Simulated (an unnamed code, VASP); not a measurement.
## Sb (Antimony) in two plane-wave programs

Aim: how closely do two programs agree when they are given the same cell, functional and k mesh? The structure shown comes from an earlier run, which isn't shown and may have moved the atoms alone.

Method: plane waves, with VASP 6.6.1 beside it; LDA, in the unnamed code.

**1. The starting structure**

The structure is trigonal, space group R-3m (No. 166). The conventional cell has a = 4.320 Å, b = 4.320 Å, c = 11.041 Å, α = 90.00°, β = 90.00°, γ = 120.00°. Sb has 3 Sb at 2.88 Å nearest.

**2. The unnamed code: elastic constants, LDA**

The unnamed code runs on its default PAW (the set named soft_2) files.

Elastic constants are differences of stresses under small strains, so they test the stress and the mesh.

The input, input.yaml:

```yaml
crystal:
  lattice:
    - [2.1602485761, 1.2472200969, 3.68020758]
    - [-2.1602485761, 1.2472200969, 3.68020758]
    - [0.0, -2.4944401939, 3.68020758]
  atoms:
    - { symbol: Sb, position: [0.2320515484, 0.2320515484, 0.2320515484] }
    - { symbol: Sb, position: [0.7679484516, 0.7679484516, 0.7679484516] }
kpoints:
  mp_grid: { grid: [4, 4, 4] }
hamiltonian:
  xc: lda
scf:
  occupations: { method: methfessel_paxton, width: 0.25 }
output:
  forces: true
  stress: true
  eigenvalues: true
elastic:
  mode: relaxed_ion
  stencil: two_point
  amplitude: 0.01
```

The run is started by

```console
> dft run input.yaml --threads 4 --pin off --max-ram 16384MiB --backend cpu --events-out ev --progress --plain --runs-dir out
```

Numbers of over 12 decimals in the logs are rounded to 6 here.

What it wrote:

```text
Engine: dft, aarch64-unknown-linux-gnu
Pseudopotentials: kind: paw
Pseudopotential: Sb, paw, valence charge 15, recommended cutoff 420 eV (normal), Sb.paw
Functional definition: SPW92
  exchange = slater_x
  correlation = pw_c
Crystal: 2 atoms, lattice volume = 59.494 Å³
Basis set: ecut = 420 eV, 1183 PW (Γ)
Bands: 19, of which v1, the nominal top of the filled ones, is band 15 counted from 1 (14 counted from 0)
Symmetry: 12 space group operations
Space group: R-3m (ITA 166), of the structure as read, at distance tolerance 3.9e-5 Å
k-points: 13 of 64
Non-local potential: Sb, projectors of the file, l = 0: 2, l = 1: 2, l = 2: 2, l = 3: 2
PAW form: soft (Blöchl's): semilocal exchange-correlation on the pseudo side does not see the compensation charge
PAW frozen core: Sb, regenerated for the run's functional, and the local potential with it (the file was generated under x = pbe(κ = 0.804, μ = 0.219515), c = pbe(β = 0.066725))
PAW one-centre angular grid: Sb, 590 points (default); XC on 64 Gauss nodes
Initial density: superposition of atomic densities (neutral atoms: chi_scale 0, normalization atom), corrected by the library's trained network
Initial wavefunctions: pseudopotential atomic-orbital guess
Functional: x = slater, c = lda
SCF iter   1: F=—  HF=-12671.697057 eV  |F-HF|=—  |Δ(HF+E_count)|=         —  Δρ=6.80e-3  dr2=1.21e-2  ethr=1.77e-3  ⟨swp⟩=5.4  Hψ=1190  notcnv=0
preconditioner: auto → Kerker (q_TF=auto, 2.434 Å⁻¹)  [metal: Δε(μ)=0.021 eV  Ē_g=8.789 eV  σ=0.250 eV  W_gap=0.07  n_scr=14 (ndim 8)  ℏωp=15.2 eV  f_vac=0.001  D(μ)=0.58/eV (n_scr^D=0)]
SCF iter   2: F=—  HF=-12671.692459 eV  |F-HF|=—  |Δ(HF+E_count)|=   4.60e-3  S|Δr|=    0.00e0  Δρ=3.75e-3  dr2=4.20e-3  ethr=4.02e-5  ⟨swp⟩=1.8  Hψ=398  notcnv=0
SCF iter   3: F=—  HF=-12671.691025 eV  |F-HF|=—  |Δ(HF+E_count)|=   1.43e-3  S|Δr|=    0.00e0  Δρ=5.02e-4  dr2=2.18e-4  ethr=1.40e-5  ⟨swp⟩=2.0  Hψ=386  notcnv=0
SCF iter   4: F=—  HF=-12671.690992 eV  |F-HF|=—  |Δ(HF+E_count)|=   3.28e-5  S|Δr|=    0.00e0  Δρ=3.67e-4  dr2=3.93e-5  ethr=7.28e-7  ⟨swp⟩=2.0  Hψ=443  notcnv=0
SCF iter   5: F=—  HF=-12671.690963 eV  |F-HF|=—  |Δ(HF+E_count)|=   2.92e-5  S|Δr|=    0.00e0  Δρ=4.85e-5  dr2=2.41e-6  ethr=1.31e-7  ⟨swp⟩=2.0  Hψ=443  notcnv=0
SCF iter   6: F=—  HF=-12671.690961 eV  |F-HF|=—  |Δ(HF+E_count)|=   1.89e-6  S|Δr|=    0.00e0  Δρ=1.65e-5  dr2=2.39e-7  ethr=8.03e-9  ⟨swp⟩=2.5  Hψ=348  notcnv=0
SCF iter   7: F=—  HF=-12671.690961 eV  |F-HF|=—  |Δ(HF+E_count)|=   1.23e-8  S|Δr|=    0.00e0  Δρ=6.93e-6  dr2=3.04e-8  ethr=7.98e-10  ⟨swp⟩=2.0  Hψ=428  notcnv=0
SCF iter   8: F=—  HF=-12671.690961 eV  |F-HF|=—  |Δ(HF+E_count)|=   1.03e-8  S|Δr|=    0.00e0  Δρ=1.55e-6  dr2=2.81e-9  ethr=1.01e-10  ⟨swp⟩=2.1  Hψ=436  notcnv=0
SCF iter   9: F=—  HF=-12671.690961 eV  |F-HF|=—  |Δ(HF+E_count)|=  2.26e-10  S|Δr|=    0.00e0  Δρ=6.32e-7  dr2=2.21e-10  ethr=9.38e-12  ⟨swp⟩=2.7  Hψ=444  notcnv=0
SCF iter  10: F=—  HF=-12671.690961 eV  |F-HF|=—  |Δ(HF+E_count)|=  8.73e-11  S|Δr|=    0.00e0  Δρ=4.67e-8  dr2=1.79e-12  ethr=7.36e-13 (applied; sched 1.00e-12)  ⟨swp⟩=2.0  Hψ=443  notcnv=0
SCF iter  11: F=—  HF=-12671.690961 eV  |F-HF|=—  |Δ(HF+E_count)|=  3.64e-12  S|Δr|=    0.00e0  Δρ=1.69e-8  dr2=2.39e-13  ethr=5.98e-15 (applied; sched 1.00e-12)  ⟨swp⟩=2.0  Hψ=277  notcnv=0
SCF iter  12: F=-12671.690961 eV  HF=-12671.690961 eV  |F-HF|=7.28e-12  |Δ(HF+E_count)|=  7.28e-12  S|Δr|=    0.00e0  Δρ=3.52e-9  dr2=9.94e-15  ethr=1.00e-12  ⟨swp⟩=4.2  Hψ=761  notcnv=0
SCF 1 converged in 12 iterations: F = -12671.690961 eV  dr2 = 9.94e-15
  greatest PAW one-centre occupation: 0.998 electrons in one spin orbital (limit 2), on the Sb atom at site 1 (counted from 0), in its partial waves of l = 2
Crystal: 2 atoms, lattice volume = 58.899 Å³
Basis set: ecut = 420 eV, 1167 PW (Γ)
Symmetry: 4 space group operations
k-points: 24 of 64
Initial density: handed on by an earlier stage of this run
Initial wavefunctions: pseudopotential atomic-orbital guess (no wavefunctions were taken with the density)
iter 1 solved again at ethr=3.02e-4 eV; its pass at ethr=3.10e-3 eV (dr2=9.05e-2 eV) is discarded
SCF iter   1: F=—  HF=-12671.738083 eV  |F-HF|=—  |Δ(HF+E_count)|=         —  Δρ=1.74e-2  dr2=9.18e-2  ethr=3.02e-4  ⟨swp⟩=1.2  Hψ=2861  notcnv=0
preconditioner: auto → Kerker (q_TF=auto, 2.438 Å⁻¹)  [metal: Δε(μ)=0.101 eV  Ē_g=8.837 eV  σ=0.250 eV  W_gap=0.33  n_scr=14 (ndim 8)  ℏωp=15.3 eV  f_vac=0.000  D(μ)=0.54/eV (n_scr^D=0)]
SCF iter   2: F=—  HF=-12671.701027 eV  |F-HF|=—  |Δ(HF+E_count)|=   3.71e-2  S|Δr|=    0.00e0  Δρ=8.37e-3  dr2=2.42e-2  ethr=3.02e-4  ⟨swp⟩=2.0  Hψ=743  notcnv=0
SCF iter   3: F=—  HF=-12671.689607 eV  |F-HF|=—  |Δ(HF+E_count)|=   1.14e-2  S|Δr|=    0.00e0  Δρ=1.19e-3  dr2=1.09e-3  ethr=8.06e-5  ⟨swp⟩=2.0  Hψ=752  notcnv=0
[...]
relax step   2: F+E_penalty+E_count = -12671.69030489 eV  Δ(F+E_penalty+E_count) = -3.872e-4 eV  max|allowed force component| = 6.280e-3 eV/Å  Δτ_max = 0.0100 Å  (9 SCF iters, accepted)
[...]
relax step   3: F+E_penalty+E_count = -12671.69031381 eV  Δ(F+E_penalty+E_count) = -8.918e-6 eV  max|allowed force component| = 4.023e-4 eV/Å  Δτ_max = 0.0013 Å  (8 SCF iters, accepted)
[...]
relax step   4: F+E_penalty+E_count = -12671.69031383 eV  Δ(F+E_penalty+E_count) = -2.523e-8 eV  max|allowed force component| = 8.199e-6 eV/Å  Δτ_max = 0.0001 Å  (6 SCF iters, accepted)
iter 1 solved again at ethr=1.00e-12 eV; its pass at ethr=3.10e-3 eV (dr2=3.07e-14 eV) is discarded
SCF iter   1: F=—  HF=-12671.690314 eV  |F-HF|=—  |Δ(HF+E_count)|=         —  Δρ=4.35e-9  dr2=1.40e-14  ethr=1.00e-12  ⟨swp⟩=2.2  Hψ=2438  notcnv=0
SCF iter   2: F=-12671.690314 eV  HF=-12671.690314 eV  |F-HF|=3.64e-12  |Δ(HF+E_count)|=  3.64e-12  S|Δr|=    0.00e0  Δρ=2.96e-9  dr2=7.11e-15  ethr=1.00e-12  ⟨swp⟩=4.1  Hψ=1503  notcnv=0
SCF 33 converged in 2 iterations: F = -12671.690314 eV  dr2 = 7.11e-15
SCF converged after 12 iterations
Stability not checked: this state was not tested for a lower state beside it, because cold or Methfessel-Paxton smearing, or corrected tetrahedra, fill the levels in a way that the test cannot read (fill_not_monotonic; see scf.lower_state_search)
Free energy (F): -12671.690961 eV
Harris-Foulkes:  -12671.690961 eV  (|F-HF|=7.28e-12)
Internal energy: -12671.687944 eV  (E = F + TS)
E sigma→0 (E₀):  -12671.690206 eV
Entropy (-TS):   -0.003017 eV (-1.509 meV/atom)
Fermi energy:    9.705699 eV
Step filling:    the computed levels leave a gap of 0.0383 eV = 0.2 smearing widths at the electron count; against every level under it full and every level over it empty, smearing changes F+E_penalty+E_count by -4.243 meV and its σ→0 estimate by -3.488 meV
--- Per-component energies (eV) ---
  E_band       = -340.196067
  E_kinetic    = 417.385199
  E_local      = -3186.431608  (includes V_loc(G=0)·N_el)
  E_nonlocal   = 732.582284
  E_hartree    = 1440.802767
  E_xc         = -276.339009
  E_vxc        = -195.408542  (∫ρ·V_xc dr)
  E_paw        = -8852.855683  (= ΣΔE_a)
  E_vpaw       = -989.928932  (= ΣTr[D̂ρ^β])
  E_aug_tail   = -0.000004  (compensation charges beyond the density's cutoff)
  E_ewald      = -2947.949537
  E_core_change = 1.117647  (= ΣΔE_core)
  E_smearing   = -0.003017  (= −TS)
  E_closure    = 0.000000  (closes the sum)
  Σ components = -12671.690961   (vs F -12671.690961, Δ=0.00e0)
--- Forces (eV/Å), atoms counted from 1 ---
  atom   1  Sb     0.00000000    -0.00000000     0.00003207
  atom   2  Sb     0.00000000     0.00000000    -0.00003207
  max |Σ_I F_I| component: 0.00e0 eV/Å
--- Stress (GPa, compression-positive) ---
        0.001201       0.000000       0.000000
        0.000000       0.001201       0.000000
        0.000000       0.000000       0.000371
  P = ⅓ Tr σ = 0.0009 GPa (0.009 kbar)
--- Band table (eV; the first three rows and the last of 13) ---
  k-point 0: bands = [... 11 lower, 5.1233, 8.0611, 8.0611, 8.1133, 11.9994, 12.6854, 12.6854, 15.1137]
  k-point 1: bands = [... 11 lower, 2.8677, 7.9707, 8.0930, 8.9161, 11.1850, 11.4631, 11.4858, 14.9129]
  k-point 2: bands = [... 11 lower, 0.2097, 7.9553, 8.2383, 9.6910, 9.7293, 10.3592, 10.5259, 17.7654]
  k-point 12: bands = [... 11 lower, 0.9857, 8.5278, 8.5278, 9.2670, 10.0313, 10.0313, 10.9994, 17.0605]
--- Elastic constants: 3 strain directions × 2 members + reference (group order 12) ---
  dense FFT box of the reference and of every strained cell: 30×30×30
  strains applied: 11, 33, 23; error gains: componentwise 1.00 (the most a stress slope's error grows in a printed constant), spectral 1.41 (1 for all six strains in a standard setting)
  C = ∂σ_k/∂η_j (tension-positive GPa; Voigt order 11 22 33 23 13 12):
        62.059     76.928     26.224     -6.027      0.000      0.000
        76.928     62.059     26.224      6.027      0.000      0.000
        26.396     26.396     66.847      0.000      0.000      0.000
        -7.147      7.147      0.000     34.300      0.000      0.000
        -0.000      0.000     -0.000     -0.000     34.300     -7.147
         0.000     -0.000      0.000      0.000     -6.027     -7.435
  reference stress σ⁰ (GPa):     -0.001     -0.001     -0.000     -0.000     -0.000     -0.000
  C* (energy form; C + prestress term) asymmetry max|C*_kj − C*_jk| = 1.120e0 GPa — a small one proves nothing (zero by symmetry where the batch's group is 432, −43m or m−3m); a large one is finite-difference/SCF noise where every solve meets its electron count
  moduli (Voigt/Reuss/Hill, GPa): K = 50.01/47.22/48.61   G = 16.33/-35.18/-9.43   E = -30.24   ν = 0.604
  mechanically stable: NO (min eigenvalue of sym C = -16.57 GPa)
  the cell is mechanically unstable, and its weakest contacts join parallel layers: if it is meant as a slab among its images, read the layer's verdict in place of the crystal's
  the layer in its plane, per area (N/m: the tensor there times 3.6802 Å, the cell's volume per area; the error gains are the tensor's), 1 along (0.500, 0.866, 0.000), 2 along (-0.866, 0.500, 0.000):
    C11 = 22.84   C22 = 22.84   C12 = 28.31   C66 = -2.74   C16 = -0.00   C26 = -0.00
  moduli of the layer (Voigt/Reuss/Hill, N/m): K = 25.57/25.57/25.57   G = -2.74/-2.74/-2.74   E = -12.26   ν = 1.240
  mechanically stable in its plane: NO (min eigenvalue of those constants = -5.47 N/m; a buckling out of the plane is not judged)
  strain η (Voigt 11):  stress-route row diagonal C_11 = 62.06 GPa, energy-path curvature d²(F+E_count+ΔE)/dδ²/Ω₀ = 60.26 GPa
         δ    σ_11 (GPa)             F (eV)   n_scf  n_hpsi   n_pw
    -1.000e-2      -0.6194      -12671.6898518       2    4246   1167   relax 5 steps, max|allowed force component| 1.34e-5 eV/Å
     1.000e-2       0.6218      -12671.6898353       2    4128   1187   relax 5 steps, max|allowed force component| 4.38e-7 eV/Å
  strain η (Voigt 33):  stress-route row diagonal C_33 = 66.85 GPa, energy-path curvature d²(F+E_count+ΔE)/dδ²/Ω₀ = 67.17 GPa
         δ    σ_33 (GPa)             F (eV)   n_scf  n_hpsi   n_pw
    -1.000e-2      -0.6840      -12671.6897128       2    2317   1177   relax 4 steps, max|allowed force component| 8.78e-6 eV/Å
     1.000e-2       0.6530      -12671.6897211       2    2227   1185   relax 3 steps, max|allowed force component| 1.89e-5 eV/Å
  strain η (Voigt 23):  stress-route row diagonal C_44 = 34.30 GPa, energy-path curvature d²(F+E_count+ΔE)/dδ²/Ω₀ = 34.60 GPa
         δ    σ_23 (GPa)             F (eV)   n_scf  n_hpsi   n_pw
    -1.000e-2      -0.3408      -12671.6903289       2    4196   1183   relax 5 steps, max|allowed force component| 3.68e-5 eV/Å
     1.000e-2       0.3452      -12671.6903138       2    4325   1181   relax 4 steps, max|allowed force component| 8.20e-6 eV/Å
```

The job ended after 8.9 s (4 threads of Arm Neoverse V2, shared host; peak memory 0.34 GiB).

(Part 1 of 2 ends here.)

[Lines on the potential files, build, host, timing and source positions are cut from VASP's logs without a mark.]

[Logs are printed without paths, hosts, clocks, repeated set-up lines and the standing remarks that a program may print on its own settings, such as how far it seeks lower states.]

[Hosts, paths, dates, database ids (printed as entryN), source tags and the programs' standing remarks are cut or masked in the printed files.]

[VASP runs that did not converge can be left out without a line of their own.]
